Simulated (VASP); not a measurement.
# MoS2 (P6_3/mmc) in VASP: further runs, part 2 of 2

VASP 6.6.1. The steps go on from the part before.

### 6 Single point, PBEsol (volume 20.057 Å^3 an atom, c/a of the conventional cell 4.7998)

INCAR reads:

```
PREC = Accurate
ENCUT = 520
EDIFF = 1E-6
ISMEAR = 1
SIGMA = 0.104
LREAL = F
LASPH = T
NELM = 60
ALGO = Normal
ISIF = 2
LWAVE = F
LCHARG = T
GGA = PS
LELF = T
LVHAR = T
NBANDS = 35
```

KPOINTS reads:

```
regular mesh
0
Gamma
  12 12 4
```

POSCAR reads:

```
MoS2
1.0
    3.0705851878      0.0000000000      0.0000000000
   -1.5352925939      2.6592047771      0.0000000000
    0.0000000000      0.0000000000     14.7381947845
Mo S
2 4
Direct
    0.3333333333      0.6666666667      0.2500000000
    0.6666666667      0.3333333333      0.7500000000
    0.3333333333      0.6666666667      0.6259932117
    0.6666666667      0.3333333333      0.1259932117
    0.3333333333      0.6666666667      0.8740067883
    0.6666666667      0.3333333333      0.3740067883
```

Potentials or basis: VASP PAW PBE potentials, release 64 (Mo_sv, S).

Started as:

```bash
$ cat potpaw_PBE.64/Mo_sv/POTCAR potpaw_PBE.64/S/POTCAR > POTCAR
$ mpirun -np 1 vasp_std > vasp.out
```

OUTCAR:

```text
PREC = Accurate
   ENCUT = 520
   EDIFF = 1E-6
   ISMEAR = 1
   LREAL = F
   LASPH = T
   NELM = 60
   ISIF = 2
   GGA = PS

 ion  position               nearest neighbor table
   1  0.333  0.667  0.250-   4 2.55   6 2.55   4 2.55   6 2.55   4 2.55   6 2.55
   2  0.667  0.333  0.750-   3 2.55   5 2.55   3 2.55   5 2.55   3 2.55   5 2.55
   3  0.333  0.667  0.626-   2 2.55   2 2.55   2 2.55
   4  0.667  0.333  0.126-   1 2.55   1 2.55   1 2.55
   5  0.333  0.667  0.874-   2 2.55   2 2.55   2 2.55
   6  0.667  0.333  0.374-   1 2.55   1 2.55   1 2.55

  LATTYP: Found a hexagonal cell.
 ALAT       =     3.0705851878
 C/A-ratio  =     4.7998000000

  Lattice vectors:

 A1 = (   3.0705851878,   0.0000000000,   0.0000000000)
 A2 = (  -1.5352925939,   2.6592047771,   0.0000000000)
 A3 = (   0.0000000000,   0.0000000000,  14.7381947845)

Analysis of symmetry for initial positions (statically):
=====================================================================
 Subroutine PRICEL returns:
 Original cell was already a primitive cell.

 Routine SETGRP: Setting up the symmetry group for a
 hexagonal supercell.

 Subroutine GETGRP returns: Found 24 space group operations
 (whereof 12 operations were pure point group operations)
 out of a pool of 24 trial point group operations.

The static configuration has the point symmetry D_3d.
 The point group associated with its full space group is D_6h.

Analysis of symmetry for dynamics (positions and initial velocities):
=====================================================================
 Subroutine PRICEL returns:
 Original cell was already a primitive cell.

 Routine SETGRP: Setting up the symmetry group for a
 hexagonal supercell.

 Subroutine GETGRP returns: Found 24 space group operations
 (whereof 12 operations were pure point group operations)
 out of a pool of 24 trial point group operations.

The dynamic configuration has the point symmetry D_3d.
 The point group associated with its full space group is D_6h.

 Subroutine INISYM returns: Found 24 space group operations
 (whereof 12 operations are pure point group operations),
 and found     1 'primitive' translations

----------------------------------------------------------------------------------------

                                     Primitive cell

  volume of cell :     120.3420

  direct lattice vectors                    reciprocal lattice vectors
     3.070585188  0.000000000  0.000000000     0.325670821  0.188026136  0.000000000
    -1.535292594  2.659204777  0.000000000     0.000000000  0.376052273  0.000000000
     0.000000000  0.000000000 14.738194784     0.000000000  0.000000000  0.067850915

  length of vectors
     3.070585188  3.070585188 14.738194784     0.376052273  0.376052273  0.067850915

  position of ions in fractional coordinates (direct lattice)
     0.333333333  0.666666667  0.250000000
     0.666666667  0.333333333  0.750000000
     0.333333333  0.666666667  0.625993212
     0.666666667  0.333333333  0.125993212
     0.333333333  0.666666667  0.874006788
     0.666666667  0.333333333  0.374006788

  ion indices of the primitive-cell ions
   primitive index   ion index
                 1           1
                 2           2
                 3           3
                 4           4
[... 23 lines left out ...]

 Subroutine IBZKPT returns following result:
 ===========================================

 Found     57 irreducible k-points:

 Following reciprocal coordinates:
            Coordinates               Weight
  0.000000  0.000000  0.000000      1.000000
  0.083333 -0.000000  0.000000      6.000000
  0.166667 -0.000000  0.000000      6.000000
  0.250000 -0.000000  0.000000      6.000000
  0.333333 -0.000000  0.000000      6.000000
  0.416667 -0.000000  0.000000      6.000000
[... 16 lines left out ...]
  0.250000 -0.000000  0.250000     12.000000
  0.333333 -0.000000  0.250000     12.000000
 [... further k-points ...]
   k-points           NKPTS =     57   k-points in BZ     NKDIM =     57   number of bands    NBANDS=     35
   number of dos      NEDOS =    301   number of ions     NIONS =      6
   total plane-waves  NPLWV =  64512
   dimension x,y,z NGX =    24 NGY =   24 NGZ =  112
   dimension x,y,z NGXF=    48 NGYF=   48 NGZF=  224
   ions per type =               2   4
   NGX,Y,Z   is equivalent  to a cutoff of  12.99, 12.99, 12.63 a.u.
   NGXF,Y,Z  is equivalent  to a cutoff of  25.99, 25.99, 25.27 a.u.
 SYSTEM =  unknown system
   PREC   = accura    normal or accurate (medium, high low for compatibility)
   ISTART =      0    job   : 0-new  1-cont  2-samecut
   ICHARG =      2    charge: 1-file 2-atom 10-const
   ISPIN  =      1    spin polarized calculation?
   LNONCOLLINEAR =      F non collinear calculations
   LSORBIT =      F    spin-orbit coupling
   LASPH  =      T    aspherical Exc in radial PAW
   ENCUT  =  520.0 eV  38.22 Ry    6.18 a.u.   5.71  5.71 27.40*2*pi/ulx,y,z
   NELM   =     60;   NELMIN=  2; NELMDL= -5     # of ELM steps
   EDIFF  = 0.1E-05   stopping-criterion for ELM
   LREAL  =      F    real-space projection
   EDIFFG = 0.1E-04   stopping-criterion for IOM
   NSW    =      0    number of steps for IOM
   IBRION =     -1    ionic relax: 0-MD 1-quasi-New 2-CG
   NFREE  =      0    steps in history (QN), initial steepest desc. (CG)
   ISIF   =      2    stress and relaxation
   ISYM   =      2    0-nonsym 1-usesym 2-fastsym
   POTIM  = 0.5000    time-step for ionic-motion
   TEBEG  =    0.0;   TEEND  =   0.0 temperature during run
   PSTRESS=    0.0 pullay stress
   NELECT =      52.0000    total number of electrons
   NUPDOWN=      -1.0000    fix difference up-down
   EMIN   =  10.00;   EMAX   =-10.00  energy-range for DOS
   EFERMI =   0.00;   METHOD = LEGACY
   ISMEAR =     1;   SIGMA  =   0.10  broadening in eV -4-tet -1-fermi 0-gaus
   EFERMI_NEDOS =   21; number of points for ismear=-14 and -15
   IALGO  =     38    algorithm
   IMIX   =      4    mixing-type and parameters
     AMIX     =   0.40;   BMIX     =  1.00
     AMIX_MAG =   1.60;   BMIX_MAG =  1.00
  volume/ion in A,a.u.               =      20.06       135.35
  Fermi-wavevector in a.u.,A,eV,Ry     =   1.237666  2.338850 20.841645  1.531818
  Thomas-Fermi vector in A             =   2.372224
   LORBIT       =      0    0 simple, 1 ext, 2 COOP (PROOUT), +10 PAW based schemes
   GGA     = PS    functional components
   LHFCALC =     F    Hartree Fock is set to
   AEXX    =    0.0000 exact exchange contribution
   IVDW    =     0    specifies the selected vdW correction
   LEPSILON=     F    determine dielectric tensor
   LRPA    =     F    only Hartree local field effects (RPA)
 non-spin polarized calculation
 Methfessel and Paxton  Order N= 1 SIGMA  =   0.10
  energy-cutoff  :      520.00
  volume of cell :      120.34
 maximum number of plane-waves:      3268
 NGX is ok and might be reduce to    24
   NGX = 11   NGY = 11   NGZ = 55

 number of electron      52.0000002 magnetization

 Free energy of the ion-electron system (eV)
  ---------------------------------------------------
  ext. energy  EPLUGINS =         0.00000000
  ---------------------------------------------------
  free energy    TOTEN  =       -44.90244239 eV

  energy without entropy =      -44.90365661  energy(sigma->0) =      -44.90284713

 E-fermi :   5.5178     XC(G=0): -10.3182

 val. band max:        5.4919946612   @ k =   0.3333   0.3333   0.0000
 cond. band min:       6.2105854507   @ k =   0.1667   0.1667   0.0000
 fundamental gap:      0.7185907895
 Fermi energy:         5.5178000263

 k-point     1 :       0.0000    0.0000    0.0000
  band No.  band energies     occupation
      1     -55.3909      2.00000
      2     -55.3909      2.00000
      3     -29.5682      2.00000
      4     -29.5682      2.00000
      5     -29.1920      2.00000
      6     -29.1920      2.00000
[... 901 lines left out ...]
     34       8.9499      0.00000
     35      11.9301      0.00000

 [... further k-points ...]
[... 5 lines left out ...]
  --------------------------------------------------------------------------------------
  -------------------------------------------------------------------------------------
  Total       -3.0160973     -3.0160973    -25.3258478      0.0000000     -0.0000000      0.0000000
  in kB      -40.1549142    -40.1549142   -337.1765407      0.0000000     -0.0000000      0.0000000
  external PRESSURE =    -139.1621231 kB  Pullay stress =       0.0000000 kB

 VOLUME and BASIS-vectors are now :
 -----------------------------------------------------------------------------
  energy-cutoff  :      520.00
  volume of cell :      120.34
      direct lattice vectors                 reciprocal lattice vectors
     3.070585188  0.000000000  0.000000000     0.325670821  0.188026136  0.000000000
    -1.535292594  2.659204777  0.000000000     0.000000000  0.376052273  0.000000000
     0.000000000  0.000000000 14.738194784     0.000000000  0.000000000  0.067850915

 POSITION                                       TOTAL-FORCE (eV/Angst)
 -----------------------------------------------------------------------------------
     -0.00000      1.77280      3.68455        -0.000000     -0.000000      0.000000
      1.53529      0.88640     11.05365         0.000000      0.000000      0.000000
     -0.00000      1.77280      9.22601         0.000000      0.000000      3.395786
      1.53529      0.88640      1.85691        -0.000000     -0.000000      3.395786
     -0.00000      1.77280     12.88128        -0.000000      0.000000     -3.395786
      1.53529      0.88640      5.51218        -0.000000     -0.000000     -3.395786
 -----------------------------------------------------------------------------------
    total drift:                               -0.000000      0.000000     -0.000000

  FREE ENERGIE OF THE ION-ELECTRON SYSTEM (eV)
  ---------------------------------------------------
  free  energy   TOTEN  =       -44.9024423916 eV

  energy  without entropy=      -44.9036566092  energy(sigma->0) =      -44.90284713
```

It took 2.2 min on 1 thread of AMD EPYC 9R45 (Zen 5), shared host; peak memory 0.32 GiB.

What came out:

* Free energy: -44.9024 eV
* Pressure: -13.9 GPa
* Largest force: 3.396 eV/Å
* Band gap on the k mesh: 0.72 eV, indirect (least direct gap 1.22 eV)

Forces on the atoms (eV/Å):
```
Mo   0.000  0.000  0.000
Mo   0.000  0.000  0.000
S    0.000  0.000  3.396
S    0.000  0.000  3.396
S    0.000  0.000 -3.396
S    0.000  0.000 -3.396
```

Levels at points of the mesh, in eV from the valence-band top:
```
           k point  band 23  band 24  band 25  band 26  band 27  band 28  band 29  band 30
(0.00, 0.00, 0.00)    -0.33    -0.33    -0.32    -0.32     2.61     2.61     2.64     2.64
(0.50, 0.00, 0.00)    -0.97    -0.91    -0.22    -0.16     2.35     2.58     2.74     2.75
(0.00, 0.00, 0.50)    -0.32    -0.32    -0.32    -0.32     2.62     2.62     2.62     2.62
(0.50, 0.00, 0.50)    -0.94    -0.94    -0.19    -0.19     2.46     2.46     2.74     2.74
```

Caveat: the PAW data sets were made with another functional, which shifts forces and pressure a little; this functional lacks dispersion, which binds the layers, so the pressure and a relaxed spacing across them are unreliable.

### 7 Single point, PBEsol (volume 20.057 Å^3 an atom, c/a of the conventional cell 4.1495)

INCAR reads:

```
PREC     = Accurate       # precision mode
ENCUT    = 520            # plane-wave cutoff, eV
EDIFF    = 1E-6           # SCF threshold, eV
ISMEAR   = 1              # smearing method
SIGMA    = 0.168          # smearing width, eV
LREAL    = F              # projectors in reciprocal space
LASPH    = T              # aspherical terms in the spheres
NELM     = 80             # most SCF steps
ALGO     = Normal         # electronic algorithm
ISIF     = 2              # what is computed and relaxed
LWAVE    = F              # write WAVECAR
LCHARG   = F              # write CHGCAR
GGA      = PS             # functional
NBANDS   = 35             # bands
```

KPOINTS is that of step 6.

Edit POSCAR of step 6 so:

```diff
@@ -2,5 +2,5 @@
 1.0
-    3.0705851878      0.0000000000      0.0000000000
-   -1.5352925939      2.6592047771      0.0000000000
-    0.0000000000      0.0000000000     14.7381947845
+    3.2232718950      0.0000000000      0.0000000000
+   -1.6116359475      2.7914353444      0.0000000000
+    0.0000000000      0.0000000000     13.3749667285
 Mo S
```

Started as:

```bash
$ cat potpaw_PBE.64/Mo_sv/POTCAR potpaw_PBE.64/S/POTCAR > POTCAR
$ mpirun -np 1 vasp_std > vasp.out
```

Run time: 2 min. Hardware: 1 thread of AMD EPYC 9R45 (Zen 5), shared host; peak memory 0.31 GiB.

It converged, with:

```yaml
Free_energy: -46.2311 eV
Pressure: -13.8 GPa
Largest_force: 2.015 eV/Å
Band_gap_on_the_k_mesh: 1.14 eV, indirect (least direct gap 1.65 eV)
```

Forces on the atoms (eV/Å):
```
Mo   0.000  0.000  0.000
Mo   0.000  0.000  0.000
S    0.000  0.000  2.015
S    0.000  0.000  2.015
S    0.000  0.000 -2.015
S    0.000  0.000 -2.015
```

Stress tensor (GPa, compression positive):
```
-11.46   0.00   0.00
  0.00 -11.46   0.00
  0.00   0.00 -18.44
```

Levels at points of the mesh, in eV from the valence-band top:
| k point | band 23 | band 24 | band 25 | band 26 | band 27 | band 28 | band 29 | band 30 |
| --- | --- | --- | --- | --- | --- | --- | --- | --- |
| (0.00, 0.00, 0.00) | -1.34 | -1.25 | -0.78 | 0.00 | 2.38 | 2.38 | 2.40 | 2.40 |
| (0.50, 0.00, 0.00) | -1.02 | -0.91 | -0.87 | -0.83 | 1.97 | 1.99 | 2.25 | 2.46 |
| (0.00, 0.00, 0.50) | -1.35 | -1.35 | -0.23 | -0.23 | 2.38 | 2.38 | 2.38 | 2.38 |
| (0.50, 0.00, 0.50) | -0.97 | -0.97 | -0.85 | -0.85 | 1.98 | 1.98 | 2.36 | 2.36 |

Caveat: the PAW data sets were made with another functional, which shifts forces and pressure a little; this functional lacks dispersion, which binds the layers, so the pressure and a relaxed spacing across them are unreliable.

### 8 The runs side by side

```csv
cell,smearing,gap on the mesh (eV),pressure (GPa),largest force (eV/Å)
"a = 3.011, b = 3.011, c = 12.046 Å, angles 90.0, 90.0, 120.0°, 6 atoms",methfessel-paxton 0.132 eV,0.89,25.8,2.58
"a = 2.868, b = 2.868, c = 13.274 Å, angles 90.0, 90.0, 120.0°, 6 atoms",methfessel-paxton 0.146 eV,1.01,24.5,0.43
"a = 3.161, b = 3.161, c = 13.605 Å, angles 90.0, 90.0, 120.0°, 6 atoms",methfessel-paxton 0.162 eV,1.12,-11.9,2.15
"a = 3.239, b = 3.239, c = 12.960 Å, angles 90.0, 90.0, 120.0°, 6 atoms",methfessel-paxton 0.152 eV,1.02,-11.5,1.35
"a = 3.071, b = 3.071, c = 14.738 Å, angles 90.0, 90.0, 120.0°, 6 atoms",methfessel-paxton 0.104 eV,0.72,-13.9,3.40
"a = 3.223, b = 3.223, c = 13.375 Å, angles 90.0, 90.0, 120.0°, 6 atoms",methfessel-paxton 0.168 eV,1.14,-13.8,2.01
```

Alike in all rows: task single point; level PBEsol; potentials or basis VASP PAW PBE potentials, release 64 (Mo_sv, S); no spin polarisation; k mesh 12 × 12 × 4; cutoff (eV) 520.

Caveats: the PAW data sets were made with another functional, which shifts forces and pressure a little; this functional lacks dispersion, which binds the layers, so the pressure and a relaxed spacing across them are unreliable.

Total energies depend on the potentials used, so only differences within one code and one set of settings carry meaning.
